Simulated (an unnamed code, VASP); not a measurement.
# ZrO2 in two plane-wave programs, part 2 of 2

Wanted: the spread between two codes on one cell, functional and k mesh.

VASP 6.6.1 and the unnamed code.

So far. Step 3 (unnamed code: single point, PBEsol): The run ends at a pressure of -10.76 GPa. Step 6 (unnamed code: single point, LDA, volume scaled by 0.98): The run ends at a pressure of 4.89 GPa.

## (8) VASP: single point, LDA, volume scaled by 1.06

Level of this step: LDA; plane waves and PAW (Zr_sv, O) (VASP).

A single point gives forces, pressure and levels at one fixed geometry, so differences don't come from the geometry; what else differs is listed under the comparison. The cell compared in this pair holds 33.74 Å³, against 31.20 Å³ for the pair before.

The input asks for a relaxation, which ended at its first step since no free force or stress exceeded the threshold; so it serves as a single point.

Input file INCAR:

```
SYSTEM = ZrO2
PREC = Accurate
ENCUT = 560
EDIFF = 1E-07
NELM = 100
ISMEAR = 0
SIGMA = 0.03
LREAL = .FALSE.
ALGO = Normal
GGA = CA
NBANDS = 18
LASPH = .TRUE.
LORBIT = 11
LWAVE = .FALSE.
LCHARG = .FALSE.
KPAR = 4
IBRION = 2
NSW = 50
ISIF = 4
EDIFFG = -0.003
```

Input file POSCAR:

```
ZrO2
1.0
    0.0000000000      2.5647997363      2.5647997363
    2.5647997363      0.0000000000      2.5647997363
    2.5647997363      2.5647997363      0.0000000000
Zr O
1 2
Direct
    0.0000000000      0.0000000000      0.0000000000
    0.2500000000      0.2500000000      0.2500000000
    0.7500000000      0.7500000000      0.7500000000
```

Input file KPOINTS:

```
Automatic mesh
0
Gamma
8 8 8
0 0 0
```

The projector-augmented-wave data sets are Zr_sv and O (LDA family, release 64).

Started as:

```
mpirun -np 4 vasp_std
```

Numbers of over 12 decimals in the logs are rounded to 6 here.

Log:

```text
[... set-up lines as in an earlier step ...]
 entering main loop
       N       E                     dE             d eps       ncg     rms          rms(c)
DAV:   1     0.186870065798E+03    0.18687E+03   -0.14834E+04  1044   0.144E+03
DAV:   2    -0.281662804999E+02   -0.21504E+03   -0.20978E+03  1298   0.360E+02
DAV:   3    -0.371762896595E+02   -0.90100E+01   -0.89739E+01  1338   0.722E+01
DAV:   4    -0.375329777291E+02   -0.35669E+00   -0.35641E+00  1464   0.112E+01
[...]
DAV:  12    -0.312855569930E+02    0.23938E-04   -0.14245E-04  1092   0.102E-01    0.193E-02
DAV:  13    -0.312855548701E+02    0.21229E-05   -0.74582E-06  1268   0.237E-02    0.256E-03
DAV:  14    -0.312855548706E+02   -0.45702E-09   -0.37065E-07  1142   0.567E-03
   1 F= -.31285555E+02 E0= -.31285555E+02  d E =-.312856E+02
[...]
reached required accuracy - stopping structural energy minimisation
```

From OUTCAR (step 8):

```text
  Total       -2.9376493     -2.9376493     -2.9376493     -0.0000000      0.0000000      0.0000000
  in kB     -139.4826375   -139.4826375   -139.4826375     -0.0000000      0.0000000      0.0000000
  external PRESSURE =    -139.4826375 kB  Pullay stress =       0.0000000 kB

 POSITION                                       TOTAL-FORCE (eV/Angst)
 -----------------------------------------------------------------------------------
      0.00000      0.00000      0.00000        -0.000000      0.000000      0.000000
      1.28240      1.28240      1.28240        -0.000000     -0.000000     -0.000000
      3.84720      3.84720      3.84720         0.000000      0.000000      0.000000
 -----------------------------------------------------------------------------------
    total drift:                                0.000000      0.000000      0.000000

  FREE ENERGIE OF THE ION-ELECTRON SYSTEM (eV)
  ---------------------------------------------------
  free  energy   TOTEN  =       -31.2855548706 eV

  energy  without entropy=      -31.2855548706  energy(sigma->0) =      -31.28555487

[... 2 parts as in an earlier step ...]

[... 2 further parts left out ...]
[key lines of the parts left out:]
E-fermi :   6.9137
```

## (9) the unnamed code: single point, LDA, volume scaled by 1.06

The same cell, functional (in two slightly different forms), mesh and smearing now go to the unnamed code, which takes its cutoff from its data sets.

The cell is a member of a volume series, scaled by 1.06 from a relaxed one, so a pressure remains.

Input file input.yaml:

```yaml
crystal:
  lattice:
    - [0.0, 2.56479974, 2.56479974]
    - [2.56479974, 0.0, 2.56479974]
    - [2.56479974, 2.56479974, 0.0]
  atoms:
    - { symbol: Zr, position: [0.0, 0.0, 0.0] }
    - { symbol: O, position: [0.25, 0.25, 0.25] }
    - { symbol: O, position: [0.75, 0.75, 0.75] }
hamiltonian:
  xc: lda
  pseudopotentials: { kind: paw }
kpoints:
  mp_grid: { grid: [8, 8, 8] }
scf:
  occupations: { method: gaussian, width: 0.03 }
  n_extra_bands: 4
output:
  forces: true
  stress: true
  eigenvalues: true
  write_density: true
  write_potential: true
  elf: true
  volumetric_format: npy
```

Started as:

```
dft run input.yaml --threads 2 --pin off --max-ram 4608MiB --backend cpu --events-out ev --progress --plain --runs-dir out
```

Log:

```text
[...]
Crystal: 3 atoms, lattice volume = 33.744 Å³
Basis set: ecut = 420 eV, 645 PW (Γ)
Bands: 16, of which v1, the nominal top of the filled ones, is band 12 counted from 1 (11 counted from 0)
Symmetry: 48 space group operations
[...]
k-points: 29 of 512
[...]
--- Band table (eV; the first three rows and the last of 29) ---
  k-point 0: bands = [... 8 lower, 6.2636, 10.8748, 10.8748, 10.8748, 14.5938, 14.5938, 17.6092, 20.5253]
  k-point 1: bands = [... 8 lower, 6.6718, 10.5027, 10.5953, 10.5953, 14.8764, 14.8764, 18.0861, 20.0102]
  k-point 2: bands = [... 8 lower, 7.6335, 9.7651, 10.1076, 10.1076, 15.2788, 15.2788, 17.9781, 19.8894]
  k-point 28: bands = [... 8 lower, 9.0477, 9.0477, 10.0514, 11.2116, 15.6476, 15.7845, 17.5153, 17.5153]
[key lines of the parts left out:]
SCF converged after 6 iterations
Free energy (F): -5193.454647 eV
Fermi energy:    13.001816 eV
P = ⅓ Tr σ = -14.5711 GPa (-145.711 kbar)
```

The job ended after 1.4 s (2 threads of Arm Neoverse N1, shared host; peak memory 0.27 GiB).

The run ends at a pressure of -14.57 GPa.

## (10) Differences

Compared:

```tsv
quantity	unnamed code	VASP	difference
pressure (GPa)	-14.57	-13.95	-0.62
pressure without the unnamed code's Pulay correction (GPa)	-15.49	-13.95	-1.54
gap on the k mesh (eV)	3.184	3.169	+0.016
```

A gap on the mesh is an upper bound, since the band edges may lie between its points. The unnamed code's pressure holds a Pulay correction of 0.92 GPa; VASP's holds none.

## (11) Summary of results

| Quantity | Value |
| --- | --- |
| difference in gap on the k mesh (single point, PBEsol) | 0.0045 eV |
| difference in gap on the k mesh (single point, LDA, volume scaled by 0.98) | 0.019 eV |
| difference in pressure (single point, LDA, volume scaled by 0.98) | -0.79 GPa |
| difference in gap on the k mesh (single point, LDA, volume scaled by 1.06) | 0.016 eV |
| difference in pressure (single point, LDA, volume scaled by 1.06) | -0.62 GPa |

What this shows: The difference in pressure is -0.79 GPa (single point, LDA, volume scaled by 0.98), within the 1 GPa picked in this series as the mark of a large difference. 1 further run of this series is not shown here. How closely two codes agree says nothing of how well the functional describes the real material.

[Lines on the potential files, build, host, timing and source positions are cut from VASP's logs without a mark.]

[Logs are printed without paths, hosts, clocks, repeated set-up lines and the standing remarks that a program may print on its own settings, such as how far it seeks lower states.]

[Hosts, paths, dates, database ids (printed as entryN), source tags and the programs' standing remarks are cut or masked in the printed files.]
